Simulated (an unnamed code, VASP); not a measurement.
# SrO: VASP beside the unnamed code

One calculation is typed for both programs; each brings its own data sets. How far apart do they land? The cell is taken from a series of runs on this material, whose earlier steps may have relaxed, scaled, displaced or heated it; both programs get it as it stands.

Calculated with the unnamed code; plane waves, with VASP 6.6.1 beside it; r2SCANh with an exact-exchange share of 0.1.

## 1. The structure

It takes space group Fm-3m (No. 225, cubic). The conventional cell has a = 5.133 Å, b = 5.133 Å, c = 5.133 Å, α = 90.00°, β = 90.00°, γ = 90.00°. Sr has 6 O at 2.57 Å nearest. O has 6 Sr at 2.57 Å nearest. Farther neighbours and most contacts between anions are not listed.

## 2. The unnamed code: single point, r2SCANh with an exact-exchange share of 0.1

The unnamed code runs on its default PAW (the set named soft_2) files.

A single point takes one fixed geometry, so differences don't come from the geometry; what else differs is listed under the comparison.

Contents of input.yaml:

```yaml
crystal:
  lattice:
    - [0.0, 2.5663, 2.5663]
    - [2.5663, 0.0, 2.5663]
    - [2.5663, 2.5663, 0.0]
  atoms:
    - { symbol: Sr, position: [0.5, 0.5, 0.5] }
    - { symbol: O, position: [0.0, 0.0, 0.0] }
kpoints:
  mp_grid: { grid: [6, 6, 6] }
  band_path:
    path:
      - [0.0, 0.0, 0.0]
      - [0.5, 0.0, 0.5]
      - [0.625, 0.25, 0.625]
      - [0.375, 0.375, 0.75]
      - [0.5, 0.5, 0.5]
      - [0.5, 0.25, 0.75]
    npoints: 1
hamiltonian:
  xc: r2scanh
scf:
  occupations: { method: gaussian, width: 0.02 }
  n_extra_bands: 5
output:
  eigenvalues: true
  populations: true
```

On the command line:

```console
> dft run input.yaml --threads 8 --pin off --max-ram 16384MiB --backend cpu --events-out ev --progress --plain --runs-dir out
```

Numbers of over 12 decimals in the logs are rounded to 6 here.

Output:

```text
scf.n_extra_bands = 5 over 8 filled bands (N_el = 16.0): the run solves 13 bands
Engine: dft, aarch64-unknown-linux-gnu
Pseudopotentials: kind: paw
Pseudopotential: Sr, paw, valence charge 10, recommended cutoff 500 eV (meta_gga), Sr.paw
Pseudopotential: O, paw, valence charge 6, recommended cutoff 500 eV (meta_gga), O.paw
Functional definition: r2SCANh
  parameter a = 0.1
  parameter k0 = 0.174
  parameter k1 = 0.065
  parameter a1 = 4.9479
  exchange = (1 - a)*r2scan_x(k0 = k0, k1 = k1, a1 = a1) + a*exact_x
  correlation = r2scan_c
Crystal: 2 atoms, lattice volume = 33.803 Å³
Basis set: ecut = 500 eV, 869 PW (Γ), exchange–correlation on 108×108×108 points (64 copies of the dense FFT grid, shifted against one another)
Bands: 13, of which v1, the nominal top of the filled ones, is band 8 counted from 1 (7 counted from 0)
Symmetry: 48 space group operations
Space group: Fm-3m (ITA 225), of the structure as read, at distance tolerance 3.2e-5 Å
k-points: 16 of 216
Non-local potential: Sr, projectors of the file, l = 0: 3, l = 1: 2, l = 2: 2
Non-local potential: O, projectors of the file, l = 0: 2, l = 1: 2, l = 2: 1
PAW form: soft (Blöchl's): semilocal exchange-correlation on the pseudo side does not see the compensation charge
PAW frozen core: Sr, regenerated for the run's functional, and the local potential with it (the file was generated under x = pbe(κ = 0.804, μ = 0.219515), c = pbe(β = 0.066725))
PAW frozen core: O, regenerated for the run's functional, and the local potential with it (the file was generated under x = pbe(κ = 0.804, μ = 0.219515), c = pbe(β = 0.066725))
PAW one-centre angular grid: Sr, 302 points (default); XC on 160 Gauss nodes
PAW one-centre angular grid: O, 302 points (default); XC on 160 Gauss nodes
Initial density: superposition of atomic densities (neutral atoms: chi_scale 0, normalization atom), corrected by the library's trained network
Initial wavefunctions: pseudopotential atomic-orbital guess
Functional: x = r2scan, c = r2scan; τ floored in thin density (d = 2e-4 eV/Å³), warm-up for x = 0.9 r2scan + 0.1 exact, c = r2scan; τ floored in thin density (d = 2e-4 eV/Å³)
SCF iter   1: F=—  HF=-4126.971042 eV  |F-HF|=—  |Δ(HF+E_count)|=         —  Δρ=8.15e-3  dr2=3.00e-2  dr2_τ=5.70e-2  ethr=1.77e-3  ⟨swp⟩=9.9  Hψ=1135  notcnv=0
preconditioner: auto → none  [insulator: Δε(μ)=4.034 eV  Ē_g=17.954 eV  σ=0.020 eV  W_gap=1.00  n_scr=8 (ndim 8)  ℏωp=23.9 eV  f_vac=0.000  D(μ)=0.00/eV (n_scr^D=0)]
SCF iter   2: F=—  HF=-4127.054977 eV  |F-HF|=—  |Δ(HF+E_count)|=   8.39e-2  Δρ=7.82e-3  dr2=1.11e-2  dr2_τ=3.00e-3  ethr=1.87e-4  ⟨swp⟩=4.6  Hψ=643  notcnv=0  defer=1
iter 3 solved again at ethr=6.18e-6 eV; its pass at ethr=6.94e-5 eV (dr2=9.89e-4 eV) is discarded
SCF iter   3: F=-4127.052505 eV  HF=-4127.052758 eV  |F-HF|=2.52e-4  |Δ(HF+E_count)|=   2.22e-3  Δρ=2.32e-3  dr2=9.88e-4  dr2_τ=1.10e-4  ethr=6.18e-6  ⟨swp⟩=2.6  Hψ=855  notcnv=0  defer=1
SCF 1 stopped early in 3 iterations: F = -4127.052505 eV  dr2 = 9.88e-4
  greatest PAW one-centre occupation: 0.988 electrons in one spin orbital (limit 2), on the Sr atom at site 0 (counted from 0), in its partial waves of l = 0
Initial density: handed on by an earlier stage of this run
Initial wavefunctions: those handed on with the density
Functional: x = 0.9 r2scan + 0.1 exact, c = r2scan; τ floored in thin density (d = 2e-4 eV/Å³)
Frozen-core exchange: fock
SCF iter   1: F=—  HF=-4126.765604 eV  |F-HF|=—  |Δ(HF+E_count)|=         —  Δρ=4.03e-3  dr2=7.08e-3  dr2_τ=2.03e-4  ethr=6.18e-5  ⟨swp⟩=4.4  Hψ=632  notcnv=0
preconditioner: auto → none  [insulator: Δε(μ)=4.687 eV  Ē_g=18.942 eV  σ=0.020 eV  W_gap=1.00  n_scr=8 (ndim 8)  ℏωp=23.9 eV  f_vac=0.000  D(μ)=0.00/eV (n_scr^D=0)]
SCF iter   2: F=—  HF=-4126.763815 eV  |F-HF|=—  |Δ(HF+E_count)|=   1.79e-3  Δρ=1.43e-3  dr2=3.65e-4  dr2_τ=4.35e-5  ethr=4.02e-5  ⟨swp⟩=2.9  Hψ=447  notcnv=0
SCF iter   3: F=—  HF=-4126.764004 eV  |F-HF|=—  |Δ(HF+E_count)|=   1.88e-4  Δρ=2.11e-4  dr2=1.16e-5  dr2_τ=1.61e-6  ethr=2.18e-6  ⟨swp⟩=3.0  Hψ=413  notcnv=0
SCF iter   4: F=—  HF=-4126.764005 eV  |F-HF|=—  |Δ(HF+E_count)|=   8.59e-7  Δρ=6.18e-5  dr2=7.05e-7  dr2_τ=9.69e-8  ethr=6.18e-8  ⟨swp⟩=3.3  Hψ=413  notcnv=0
SCF iter   5: F=-4126.764005 eV  HF=-4126.764005 eV  |F-HF|=9.55e-10  |Δ(HF+E_count)|=   5.50e-8  Δρ=5.79e-6  dr2=1.10e-7  dr2_τ=1.44e-9  ethr=3.74e-9  ⟨swp⟩=2.9  Hψ=427  notcnv=0
SCF 2 stopped early in 5 iterations: F = -4126.764005 eV  dr2 = 1.10e-7
  greatest PAW one-centre occupation: 0.989 electrons in one spin orbital (limit 2), on the Sr atom at site 0 (counted from 0), in its partial waves of l = 0
hybrid outer 1: dexx = +2.288e-4 eV, tail = 3.11e-7 eV
Frozen-core exchange: fock
SCF iter   1: F=—  HF=-4126.764008 eV  |F-HF|=—  |Δ(HF+E_count)|=         —  Δρ=3.21e-5  dr2=3.30e-7  dr2_τ=2.92e-8  ethr=9.73e-9  ⟨swp⟩=5.1  Hψ=631  notcnv=0
preconditioner: auto → none  [insulator: Δε(μ)=4.604 eV  Ē_g=18.914 eV  σ=0.020 eV  W_gap=1.00  n_scr=8 (ndim 8)  ℏωp=23.9 eV  f_vac=0.000  D(μ)=0.00/eV (n_scr^D=0)]
iter 2 solved again at ethr=8.01e-12 eV; its pass at ethr=2.06e-9 eV (dr2=1.28e-9 eV) is discarded
SCF iter   2: F=-4126.764008 eV  HF=-4126.764008 eV  |F-HF|=1.68e-10  |Δ(HF+E_count)|=   8.27e-8  Δρ=3.87e-6  dr2=1.85e-9  dr2_τ=1.85e-10  ethr=8.01e-12  ⟨swp⟩=4.2  Hψ=876  notcnv=0
SCF 3 converged in 2 iterations: F = -4126.764008 eV  dr2 = 1.85e-9
hybrid outer 2: dexx = +4.541e-9 eV, tail = 4.52e-9 eV, Δε = 3.29e-4 eV (about 4.32e-5 eV left of the loop's levels)
NSCF: frozen V_eff on 6 k-points
hybrid SCF converged: 2 outer / 7 inner (+3 warm-up), last move |dexx| = 4.54e-9 eV, tail = 4.52e-9 eV
Stability not checked: this state was not tested for a lower state beside it, because the functional holds exact exchange (a hybrid, or Hartree-Fock), whose exchange loop this test does not read (fock_operator; see scf.lower_state_search)
Free energy (F): -4126.764008 eV
Frozen-core exchange: fock
Harris-Foulkes:  -4126.764008 eV  (|F-HF|=1.68e-10)
Internal energy: -4126.764008 eV  (E = F + TS)
E sigma→0 (E₀):  -4126.764008 eV
Fermi energy:    9.430012 eV
--- Per-component energies (eV) ---
  E_band       = -80.520350
  E_kinetic    = 424.945302
  E_local      = -861.905347  (includes V_loc(G=0)·N_el)
  E_nonlocal   = 248.585732
  E_hartree    = 234.359543
  E_xc         = -217.599859
  E_vxc        = -259.290547  (∫ρ·V_xc dr)
  E_exx        = -19.864167  (= α·E_x^exact, valence–valence)
  E_paw        = -2876.863869  (= ΣΔE_a)
  E_vpaw       = -75.990746  (= ΣTr[D̂ρ^β])
  E_aug_tail   = 0.001017  (compensation charges beyond the density's cutoff)
  E_vtau       = 14.143947  (kinetic-family band-sum trace: ∫τ·v_τ [+ j·A + Jᵃ·Aᵃ] dr)
  E_ewald      = -1058.117221
  E_core_change = -0.305141  (= ΣΔE_core)
  E_smearing   = -0.000000  (= −TS)
  E_closure    = -0.000000  (closes the sum)
  Σ components = -4126.764008   (vs F -4126.764008, Δ=0.00e0)
--- Band table (eV; the first three rows and the last of 16) ---
  k-point 0: bands = [... 4 lower, -7.3921, 7.1274, 7.1274, 7.1274, 12.6097, 14.8732, 14.8732, 14.8732, ... 1 higher]
  k-point 1: bands = [... 4 lower, -7.0694, 6.4327, 6.8012, 6.8012, 13.7707, 14.6182, 15.4297, 15.4297, ... 1 higher]
  k-point 2: bands = [... 4 lower, -6.6312, 5.3920, 6.2325, 6.2325, 14.7951, 15.9474, 16.7976, 16.7976, ... 1 higher]
  k-point 15: bands = [... 4 lower, -7.1611, 6.2363, 6.6902, 6.8180, 13.1571, 16.2478, 17.3365, 20.0164, ... 1 higher]
--- Löwdin populations: 2 sites ---
  site symbol       q [e]
     0     Sr      8.3275
     1      O      7.3912
  spilling = 0.017583 (of n_electrons = 16.000000)
```

It took 7.2 s on 8 threads of Arm Neoverse V2, shared host; peak memory 1.1 GiB.

Reading the cycles: dr2 is the Hartree energy of the density residual (eV), the measure of convergence; HF is the Harris–Foulkes estimate of the energy, which meets the free energy F at convergence.

## 3. VASP: single point, r2SCANh with an exact-exchange share of 0.1

The same cell, functional, mesh and smearing now go to VASP, with its own data sets.

Lines of VASP's logs that name or quote its potential files are left out.

The run reads the wave functions of an earlier VASP run, which isn't shown here.

Contents of INCAR:

```
SYSTEM = SrO
PREC = Accurate
ENCUT = 520
EDIFF = 1E-06
NELM = 100
ISMEAR = 0
SIGMA = 0.02
LREAL = .FALSE.
ALGO = Normal
LHFCALC = .TRUE.
AEXX = 0.1
METAGGA = R2SCAN
LASPH = .TRUE.
NBANDS = 14
PRECFOCK = Fast
LORBIT = 11
LWAVE = .FALSE.
LCHARG = .FALSE.
KPAR = 8
ISIF = 2
```

Contents of POSCAR:

```
SrO
1.0
    0.0000000000      2.5663000000      2.5663000000
    2.5663000000      0.0000000000      2.5663000000
    2.5663000000      2.5663000000      0.0000000000
Sr O
1 1
Direct
    0.5000000000      0.5000000000      0.5000000000
    0.0000000000      0.0000000000      0.0000000000
```

Contents of KPOINTS:

```
Automatic mesh
0
Gamma
6 6 6
0 0 0
```

PAW data sets: Sr_sv and O (PBE family, release 64).

On the command line:

```console
> mpirun -np 8 vasp_std
```

Output:

```text
[banner, memory and clock lines left out]
running    8 mpi-ranks, on    1 nodes
 distrk:  each k-point on    1 cores,    8 groups
 distr:  one band on    1 cores,    1 groups

 POSCAR found type information on POSCAR SrO
 POSCAR found :  2 types and       2 ions
|                                                                             |
|           W    W    AA    RRRRR   N    N  II  N    N   GGGG   !!!           |
|           W    W   A  A   R    R  NN   N  II  NN   N  G    G  !!!           |
|           W    W  A    A  R    R  N N  N  II  N N  N  G       !!!           |
|           W WW W  AAAAAA  RRRRR   N  N N  II  N  N N  G  GGG   !            |
|           WW  WW  A    A  R   R   N   NN  II  N   NN  G    G                |
|           W    W  A    A  R    R  N    N  II  N    N   GGGG   !!!           |
|                                                                             |
|     For optimal performance we recommend to set                             |
|       NCORE = 2 up to number-of-cores-per-socket                            |
|     NCORE specifies how many cores store one orbital (NPAR=cpu/NCORE).      |
|     This setting can greatly improve the performance of VASP for DFT.       |
|     The default, NCORE=1 might be grossly inefficient on modern             |
|     multi-core architectures or massively parallel machines. Do your        |
|     Unfortunately you need to use the default for GW and RPA                |
|     calculations (for HF NCORE is supported but not extensively tested      |
|     yet).                                                                   |
|                                                                             |

|                                                                             |
|               ----> ADVICE to this user running VASP <----                  |
|                                                                             |
|     You enforced a specific xc type in the INCAR file but a different       |
|     [... a line on the potential file left out ...]
|     I HOPE YOU KNOW WHAT YOU ARE DOING!                                     |
|                                                                             |

 LDA part: xc-table for (None), standard interpolation
 found WAVECAR, reading the header
 POSCAR, INCAR and KPOINTS ok, starting setup
 FFT: planning ... GRIDC
 FFT: planning ... GRID_SOFT
 FFT: planning ... GRID
 reading WAVECAR
 the WAVECAR file was read successfully
 initial charge from wavefunction
 entering main loop
       N       E                     dE             d eps       ncg     rms          rms(c)
DAV:   1    -0.266921098886E+02   -0.26692E+02   -0.41393E-01   448   0.786E+00    0.351E+00
DAV:   2    -0.266824796929E+02    0.96302E-02   -0.38890E-02   562   0.207E+00    0.156E+00
DAV:   3    -0.266831145511E+02   -0.63486E-03   -0.42771E-03   514   0.613E-01    0.884E-01
DAV:   4    -0.266829289627E+02    0.18559E-03   -0.69907E-04   472   0.249E-01    0.599E-01
DAV:   5    -0.266829316166E+02   -0.26539E-05   -0.13676E-04   514   0.120E-01    0.378E-01
DAV:   6    -0.266829402458E+02   -0.86292E-05   -0.34517E-05   514   0.667E-02    0.229E-01
DAV:   7    -0.266829493556E+02   -0.91098E-05   -0.12894E-05   490   0.410E-02    0.142E-01
DAV:   8    -0.266829541304E+02   -0.47748E-05   -0.42370E-06   472   0.237E-02    0.893E-02
DAV:   9    -0.266829563900E+02   -0.22596E-05   -0.13778E-06   326   0.136E-02    0.565E-02
DAV:  10    -0.266829574021E+02   -0.10121E-05   -0.61515E-07   224   0.985E-03    0.355E-02
DAV:  11    -0.266829578332E+02   -0.43107E-06   -0.21537E-07   224   0.589E-03
   1 F= -.26682958E+02 E0= -.26682958E+02  d E =-.112369E-59
```

OUTCAR, selected parts (step 3):

```text
ion  position               nearest neighbor table
   1  0.500  0.500  0.500-   2 2.57   2 2.57   2 2.57   2 2.57   2 2.57   2 2.57
   2  0.000  0.000  0.000-   1 2.57   1 2.57   1 2.57   1 2.57   1 2.57   1 2.57

  LATTYP: Found a face centered cubic cell.
 ALAT       =     5.1326000000

 Subroutine GETGRP returns: Found 48 space group operations
 (whereof 48 operations were pure point group operations)

The static configuration has the point symmetry O_h .

 Found     16 irreducible k-points:

   k-points           NKPTS =     16   k-points in BZ     NKDIM =    216   number of bands    NBANDS=     14

   dimension x,y,z NGX =    28 NGY =   28 NGZ =   28
   dimension x,y,z NGXF=    56 NGYF=   56 NGZF=   56

   ENCUT  =  520.0 eV  38.22 Ry    6.18 a.u.   6.75  6.75  6.75*2*pi/ulx,y,z

   NELECT =      16.0000    total number of electrons

 k-points in reciprocal lattice and weights: Automatic mesh
   0.00000000  0.00000000  0.00000000       0.005
   0.16666667  0.00000000  0.00000000       0.037
   0.33333333  0.00000000  0.00000000       0.037
   0.50000000  0.00000000  0.00000000       0.019
   0.16666667  0.16666667  0.00000000       0.028
   0.33333333  0.16666667  0.00000000       0.111
   0.50000000  0.16666667  0.00000000       0.111
  -0.33333333  0.16666667  0.00000000       0.111
  -0.16666667  0.16666667  0.00000000       0.056
[...]
-0.33333333  0.33333333  0.16666667       0.111
  -0.33333333  0.50000000  0.16666667       0.056

  exchange ACFDT corr.  =         0.00000000  see jH, gK, PRB 81, 115126

 average (electrostatic) potential at core
       1 -38.5400       2 -71.1568

 E-fermi :   1.0532

 k-point     1 :       0.0000    0.0000    0.0000
  band No.  band energies     occupation
    ...
      4     -13.8387      2.00000
      5     -13.8387      2.00000
      6       0.8258      2.00000
      7       0.8258      2.00000
      8       0.8258      2.00000
      9       6.3029      0.00000
     10       8.5107      0.00000
     11       8.5107      0.00000
     12       8.5107      0.00000
     13      10.8685      0.00000
    ...

 k-point     2 :       0.1667    0.0000    0.0000
  band No.  band energies     occupation
    ...
      4     -13.8583      2.00000
      5     -13.4947      2.00000
      6       0.1246      2.00000
      7       0.4912      2.00000
      8       0.4913      2.00000
      9       7.4617      0.00000
     10       8.2776      0.00000
     11       9.0721      0.00000
     12       9.0721      0.00000
     13      11.6041      0.00000
    ...

 k-point     3 :       0.3333    0.0000    0.0000
  band No.  band energies     occupation
    ...
      4     -13.8969      2.00000
      5     -13.0378      2.00000
      6      -0.9280      2.00000
      7      -0.0904      2.00000
      8      -0.0904      2.00000
      9       8.4638      0.00000
     10       9.6494      0.00000
     11      10.4419      0.00000
     12      10.4419      0.00000
     13      13.2625      0.00000
    ...

  Total        0.3303463      0.3303463      0.3303463      0.0000000      0.0000000      0.0000000
  in kB       15.6576942     15.6576942     15.6576942      0.0000000      0.0000000      0.0000000
  external PRESSURE =      15.6576942 kB  Pullay stress =       0.0000000 kB

  energy-cutoff  :      520.00
  volume of cell :       33.80
      direct lattice vectors                 reciprocal lattice vectors
     0.000000000  2.566300000  2.566300000    -0.194833028  0.194833028  0.194833028
     2.566300000  0.000000000  2.566300000     0.194833028 -0.194833028  0.194833028
     2.566300000  2.566300000  0.000000000     0.194833028  0.194833028 -0.194833028

 POSITION                                       TOTAL-FORCE (eV/Angst)
 -----------------------------------------------------------------------------------
      2.56630      2.56630      2.56630         0.000000      0.000000      0.000000
      0.00000      0.00000      0.00000         0.000000      0.000000     -0.000000
 -----------------------------------------------------------------------------------
    total drift:                                0.000000      0.000000      0.000000

  FREE ENERGIE OF THE ION-ELECTRON SYSTEM (eV)
  ---------------------------------------------------
  free  energy   TOTEN  =       -26.6829578332 eV

  energy  without entropy=      -26.6829578332  energy(sigma->0) =      -26.68295783

 total charge
# of ion       s       p       d       tot
------------------------------------------
    1        2.014   5.913   0.233   8.160
    2        1.556   3.462   0.000   5.018
--------------------------------------------------
tot          3.570   9.375   0.233  13.178

[... 3 further parts left out ...]
```

The run ends at a pressure of 1.57 GPa.

## 4. Differences

Known differences besides the potentials themselves: exact exchange at q = 0 is treated differently, which shows on coarse meshes; VASP keeps PBE cores, the unnamed code makes them for the functional; the cutoff is 500 eV in the unnamed code and 520 eV in VASP; VASP takes a coarser grid for exact exchange (PRECFOCK = Fast). Total energies have different zeros and are not compared.

Compared:

| quantity | unnamed code | VASP | difference |
| --- | --- | --- | --- |
| gap on the k mesh (eV) | 4.605 | 4.555 | +0.050 |

A gap on the mesh is an upper bound, since the band edges may lie between its points.

## 5. What came out

```
difference in gap on the k mesh (single point, r2SCANh with an exact-exchange share of 0.1) : 0.050 eV
```

The difference in gap on the k mesh is 0.050 eV (single point, r2SCANh with an exact-exchange share of 0.1), within the 0.08 eV picked in this series as the mark of a large difference. Such differences can come from data sets, numerical settings and the points named under the comparisons, not from the functional's error against experiment.

[Lines on the potential files, build, host, timing and source positions are cut from VASP's logs without a mark.]

[Logs are printed without paths, hosts, clocks, repeated set-up lines and the standing remarks that a program may print on its own settings, such as how far it seeks lower states.]

[Hosts, paths, dates, database ids (printed as entryN), source tags and the programs' standing remarks are cut or masked in the printed files.]

[VASP runs that did not converge can be left out without a line of their own.]
